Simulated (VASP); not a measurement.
# TaAs: pressure against volume scale, fitted and tested on a withheld row

System: TaAs, 2 Ta and 2 As in the cell, space group I4_1md. From the study “TaAs: structure and properties in VASP”.

Method: BLYP with D4; plane waves and PAW (Ta_pv, As) (VASP 6.6.1). Settings shared by all rows: PAW datasets (Ta_pv, As), PAW release PBE 64, 9×9×9 k-mesh, ENCUT 400 eV, ISMEAR 0, SIGMA 0.05 eV. Spin-orbit coupling is left out, and with elements this heavy it would split and shift bands near the edges, and it can change the kind of a small gap. No search among competing phases was made, and a listed structure need not be the one stable at ambient conditions. All values are for a static lattice at zero temperature.

Results; the value marked ? is withheld:

```csv
volume scale,pressure (GPa)
0.94,12.24
0.96,?
0.98,3.67
1,0.04
1.02,-3.22
1.04,-6.13
1.06,-8.74
```

**Question.** Choose a law, fit it, and give the withheld pressure (volume scale = 0.96).

**Law.** The bulk modulus is B = −dP/d ln V, and it changes with volume, so the pressure is fitted as a parabola in u = ln(V/1). In symbols, P = c0 + c1 u + c2 u², with pressure in GPa.

**Fit.** Least squares on 6 rows gives c0 = 0.040175, c1 = -173.016 and c2 = 388.14.

```csv
volume scale,u,computed,fit,computed − fit
0.94,-0.061875,12.24,12.232,0.008
0.98,-0.020203,3.67,3.694,-0.024
1,0,0.04,0.040,0.000
1.02,0.019803,-3.22,-3.234,0.014
1.04,0.039221,-6.13,-6.149,0.019
1.06,0.058269,-8.74,-8.723,-0.017
```

At V = 1, where u = 0, the slope gives B = −dP/d ln V = 173 GPa. The fit crosses zero pressure at u = 2.3e-4, V = 1.

Shape and fractional positions are held, so this modulus can lie above that of a cell free to relax.

**Prediction.** At volume scale = 0.96, u = -0.040822, so the law predicts 7.750 GPa. The computed value is 7.72 GPa, 0.030 below the prediction (0.4 % of it). The row lies between fitted rows, so this is an interpolation. The miss is 1.9 times the rms residual of the fit, 0.016.

Measured cost of this study's runs, whether or not they are used above (VASP, SCF, BLYP+D4, TaAs, 4 atoms, k-mesh 9×9×9, cutoff 400 eV): 7 runs, 2.1 to 3.8 min each, on 2 MPI ranks of AMD EPYC 7R43 (Zen 3), shared host.

[Lines on the potential files, build, host, timing and source positions are cut from VASP's logs without a mark.]

[Logs are printed without paths, hosts, clocks, repeated set-up lines and the standing remarks that a program may print on its own settings, such as how far it seeks lower states.]

[Hosts, paths, dates, database ids (printed as entryN), source tags and the programs' standing remarks are cut or masked in the printed files.]

[A measured line is paired with the nearest computed mode of its activity, which favours agreement.]

[In band tables of VASP the shares of atoms and orbitals are scaled to a sum of 1 inside the atoms' spheres.]
